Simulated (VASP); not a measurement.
Wanted: the native input for a VASP 6.6.1 run.

```
Task                   : density of states
Functional             : rSCAN
Dispersion             : D4
Potentials or basis    : VASP PAW PBE potentials, release 64 (In_d, Sc_sv, C)
Cutoff                 : 520 eV
k mesh                 : 9 × 9 × 2
Occupations            : tetrahedron
Spin                   : no spin polarisation
Further INCAR settings : ALGO = Normal; EDIFF = 1e-06
```

The structure of Sc2InC lies in POSCAR:

```
Sc2InC
1.0
    3.1103068462      0.0000000000      0.0000000000
   -1.5551534231      2.6936047424      0.0000000000
    0.0000000000      0.0000000000     14.2296990955
In Sc C
2 4 2
Direct
    0.3333333333      0.6666666667      0.7500000000
    0.6666666667      0.3333333333      0.2500000000
    0.3333333333      0.6666666667      0.4199295500
    0.3333333333      0.6666666667      0.0800704500
    0.6666666667      0.3333333333      0.9199295500
    0.6666666667      0.3333333333      0.5800704500
    0.0000000000      0.0000000000      0.0000000000
    0.0000000000      0.0000000000      0.5000000000
```

The cell comes from a database or a generator and needn't be the stable form of this composition.

The cell isn't the ideal one: volume scaled by 0.8.

These files were run (other wordings do the same):

INCAR

```
SYSTEM = Sc2InC
ALGO     = Normal         ! electronic algorithm
EDIFF    = 1E-6           ! SCF threshold, eV
ENCUT    = 520            ! plane-wave cutoff, eV
ISIF     = 2              ! what is computed and relaxed
ISMEAR   = -5             ! smearing method
IVDW     = 13             ! dispersion correction
LASPH    = .True.         ! aspherical terms in the spheres
LCHARG   = .False.        ! write CHGCAR
LMAXMIX  = 4              ! l up to which the mixer works
LMIXTAU  = .True.       
LORBIT   = 11             ! projections on sites
LREAL    = .False.        ! projectors in reciprocal space
LWAVE    = .False.        ! write WAVECAR
METAGGA  = RSCAN          ! meta-GGA
NEDOS    = 2001           ! points of the DOS
NELM     = 80             ! most SCF steps
PREC     = Accurate       ! precision mode
SIGMA    = 0.01           ! smearing width, eV
VDW_A1   = 0.49116966   
VDW_A2   = 5.75859346   
VDW_S6   = 1.0          
VDW_S8   = 0.87728975
```

KPOINTS

```
k-points
0
Gamma
  9 9 2
  0 0 0
```

Potentials or basis: VASP PAW PBE potentials, release 64 (In_d, Sc_sv, C).

Launch:

```sh
$ cat potpaw_PBE.64/In_d/POTCAR potpaw_PBE.64/Sc_sv/POTCAR potpaw_PBE.64/C/POTCAR > POTCAR
$ mpirun -np 1 vasp_std > vasp.out
```

It gave:

The pressure is 33.3 GPa. The largest force is 2.249 eV/Å. The band gap on the k mesh is none (metal or under the smearing width), the valence electrons inside the program's atomic spheres are In 11.68; Sc 9.88; C 2.56 and the dispersion energy per atom is -0.166 eV.

Caveat: the PAW data sets were made with another functional, which shifts forces and pressure a little; pairwise dispersion overbinds metals, which lowers pressure and volume; tetrahedron occupations give inexact forces and stress in metals.

Wall time 6.5 min on 1 thread of Intel(R) Xeon(R) 6975P-C (Granite Rapids), with other jobs on the host, peak memory 0.31 GiB.
